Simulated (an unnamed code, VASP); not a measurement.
# MnPd in two plane-wave programs, part 2 of 2

One calculation is typed for both programs; each brings its own data sets. How far apart do they land? The cell is taken from a series of runs on this material, whose earlier steps may have relaxed, scaled, displaced or heated it; both programs get it as it stands.

VASP 6.6.1 and the unnamed code.

So far: Set-up; the unnamed code: relaxation of cell and atoms, PBEsol; VASP: relaxation of cell and atoms, PBEsol.

## (3) VASP: relaxation of cell and atoms, PBEsol (continued)

Level of this step: VASP Kohn-Sham DFT of a periodic cell, PBEsol, VASP PAW PBE potentials, recommended, spin-polarised from a ferromagnetic start; plane waves and PAW (Mn_pv, Pd) (VASP).

Numbers of over 12 decimals in the logs are rounded to 6 here.

From OUTCAR (step 3):

```text
 ion  position               nearest neighbor table
   1  0.000  0.000  0.000-   2 2.71   2 2.71   2 2.71   2 2.71   2 2.71   2 2.71   2 2.71   2 2.71

   2  0.500  0.500  0.500-   1 2.71   1 2.71   1 2.71   1 2.71   1 2.71   1 2.71   1 2.71   1 2.71

The overall configuration has the point symmetry D_4h.

----------------------------------------------------------------------------------------

  volume of cell :      29.6735

  direct lattice vectors                    reciprocal lattice vectors
     2.877000000  0.000000000  0.000000000     0.347584289  0.000000000  0.000000000
     0.000000000  2.877000000  0.000000000     0.000000000  0.347584289  0.000000000
     0.000000000  0.000000000  3.585000000     0.000000000  0.000000000  0.278940028

 Following reciprocal coordinates:
            Coordinates               Weight
  0.000000  0.000000  0.000000      1.000000
  0.100000  0.000000  0.000000      4.000000
  0.200000  0.000000  0.000000      4.000000
  0.300000  0.000000  0.000000      4.000000
  0.400000  0.000000  0.000000      4.000000
  0.500000  0.000000  0.000000      2.000000
  0.100000  0.100000  0.000000      4.000000
  0.200000  0.100000  0.000000      8.000000
  0.300000  0.100000  0.000000      8.000000
  0.400000  0.100000  0.000000      8.000000
  0.500000  0.100000  0.000000      4.000000
  0.200000  0.200000  0.000000      4.000000
  0.300000  0.200000  0.000000      8.000000
  0.400000  0.200000  0.000000      8.000000
  0.500000  0.200000  0.000000      4.000000
[...]
1     -36.5126      1.00000
      2     -36.4535      1.00000
      3     -36.4282      1.00000
      4       4.4393      1.00000
      5       5.1446      1.00000
      6       5.5519      1.00000
      7       5.8287      1.00000
      8       6.2541      1.00000
      9       7.3978      1.00000
     10       9.9390      0.00000
     11      10.3617      0.00000
     12      10.4075      0.00000
     13      10.9359      0.00000
     14      11.3807      0.00000
     15      13.4006      0.00000
     16      20.6876      0.00000
     17      21.1166      0.00000

 k-point    15 :       0.5000    0.2000    0.0000
  band No.  band energies     occupation
      1     -36.5217      1.00000
      2     -36.4526      1.00000
      3     -36.4274      1.00000
      4       4.8954      1.00000
      5       4.9118      1.00000
      6       5.4515      1.00000
      7       5.8497      1.00000
      8       6.2250      1.00000
      9       7.9251      1.00000
     10       9.8586      0.00000
     11      10.2250      0.00000
     12      10.5045      0.00000
     13      10.9529      0.00000
     14      11.2615      0.00000
     15      12.7015      0.00000
     16      22.0654      0.00000
     17      22.2846      0.00000

 k-point    16 :       0.3000    0.3000    0.0000
  band No.  band energies     occupation
      1     -36.4864      1.00000
      2     -36.4839      1.00000
      3     -36.4274      1.00000
      4       4.1620      1.00000
      5       5.0161      1.00000
      6       5.6337      1.00000
      7       5.9050      1.00000
      8       6.3431      1.00000
      9       7.0630      1.00000
     10      10.2983      0.00000
     11      10.5118      0.00000
     12      10.5933      0.00000
     13      10.8673      0.00000
     14      11.6768      0.00000
     15      14.9193      0.00000
     16      18.1755      0.00000
     17      20.3844      0.00000

 k-point    17 :       0.4000    0.3000    0.0000
  band No.  band energies     occupation
      1     -36.5089      1.00000
      2     -36.4824      1.00000
      3     -36.4252      1.00000
      4       4.3309      1.00000
      5       4.9252      1.00000
      6       5.3987      1.00000
      7       5.6978      1.00000
      8       6.7283      1.00000
      9       8.0491      1.00000
     10      10.1216      0.00000
     11      10.7297      0.00000
     12      10.9308      0.00000
     13      11.0650      0.00000
     14      11.6047      0.00000
     15      13.4775      0.00000
     16      18.8193      0.00000
     17      21.7854      0.00000

 [... further k-points ...]

------------------------ aborting loop because EDIFF is reached ----------------------------------------

  FORCE on cell =-STRESS in cart. coord.  units (eV):
  Direction    XX          YY          ZZ          XY          YZ          ZX
  --------------------------------------------------------------------------------------
  augment   171.66670   171.66670   171.96604     0.00000    -0.00000     0.00000
  -------------------------------------------------------------------------------------
  Total       -0.0006729     -0.0006729      0.0040431      0.0000000     -0.0000000      0.0000000
  in kB       -0.0375612     -0.0375612      0.2256864      0.0000000     -0.0000000      0.0000000
  external PRESSURE =       0.0501880 kB  Pullay stress =       0.0000000 kB

 VOLUME and BASIS-vectors are now :
 -----------------------------------------------------------------------------
  energy-cutoff  :      600.00
  volume of cell :       28.70
      direct lattice vectors                 reciprocal lattice vectors
     2.886078264  0.000000000 -0.000000000     0.346490950  0.000000000  0.000000000
     0.000000000  2.886078264 -0.000000000     0.000000000  0.346490950  0.000000000
    -0.000000000 -0.000000000  3.445879762     0.000000000  0.000000000  0.290201652

 POSITION                                       TOTAL-FORCE (eV/Angst)
 -----------------------------------------------------------------------------------
      0.00000      0.00000      0.00000        -0.000000     -0.000000      0.000000
      1.44304      1.44304      1.72294         0.000000      0.000000      0.000000
 -----------------------------------------------------------------------------------
    total drift:                                0.000000      0.000000     -0.000000

  FREE ENERGIE OF THE ION-ELECTRON SYSTEM (eV)
  ---------------------------------------------------
  free  energy   TOTEN  =       -15.8160029321 eV

  energy  without entropy=      -15.8117474424  energy(sigma->0) =      -15.81387519

 reached required accuracy - stopping structural energy minimisation

 total charge
# of ion       s       p       d       tot
------------------------------------------
    1        0.329   6.250   4.940  11.518
    2        0.537   0.544   8.501   9.582
--------------------------------------------------
tot          0.866   6.794  13.441  21.100

 magnetization (x)
# of ion       s       p       d       tot
------------------------------------------
    1        0.018   0.022   3.783   3.822
    2       -0.031  -0.017   0.385   0.337
--------------------------------------------------
tot         -0.014   0.005   4.168   4.159

[... 7 further parts left out ...]
```

## (4) Comparison

Known differences besides the potentials themselves: the data sets hold 33 valence electrons in the unnamed code (on its default PAW (the set named soft_2) files) and 23 in VASP; the cutoff is 420 eV in the unnamed code and 600 eV in VASP; the unnamed code makes its cores anew for this functional, VASP keeps those of its PBE data sets; the unnamed code adds a Pulay correction to the stress that steers its cell, VASP none; site moments are counted in spheres of each program's own size. Total energies have different zeros and are not compared.

Both answers:

| quantity | unnamed code | VASP | difference |
| --- | --- | --- | --- |
| volume (Å³) | 28.71 | 28.70 | +0.02 % |
| edge a after relaxation, in the typed setting (Å) | 2.885 | 2.886 | -0.03 % |
| edge c after relaxation, in the typed setting (Å) | 3.448 | 3.446 | +0.07 % |
| total moment (μB) | 4.32 | 4.33 | 0.00 |
| moment on Mn1 (μB) | 3.81 | 3.82 | -0.01 |
| moment on Pd2 (μB) | 0.38 | 0.34 | +0.04 |

## (5) Summary of results

| Quantity | Value |
| --- | --- |
| difference in edge c after relaxation, in the typed setting (relaxation of cell and atoms, PBEsol) | 0.067 % |

What this shows: The difference in edge c after relaxation, in the typed setting is 0.067 % (relaxation of cell and atoms, PBEsol), within the 1.2 % picked in this series as the mark of a large difference, as far as the stopping tolerances let one tell. The data sets hold unlike numbers of valence electrons (33 in the unnamed code and 23 in VASP), so part of the differences may come from the potentials. How closely two codes agree says nothing of how well the functional describes the real material.

[Lines on the potential files, build, host, timing and source positions are cut from VASP's logs without a mark.]

[Logs are printed without paths, hosts, clocks, repeated set-up lines and the standing remarks that a program may print on its own settings, such as how far it seeks lower states.]

[Hosts, paths, dates, database ids (printed as entryN), source tags and the programs' standing remarks are cut or masked in the printed files.]

[VASP runs that did not converge can be left out without a line of their own.]
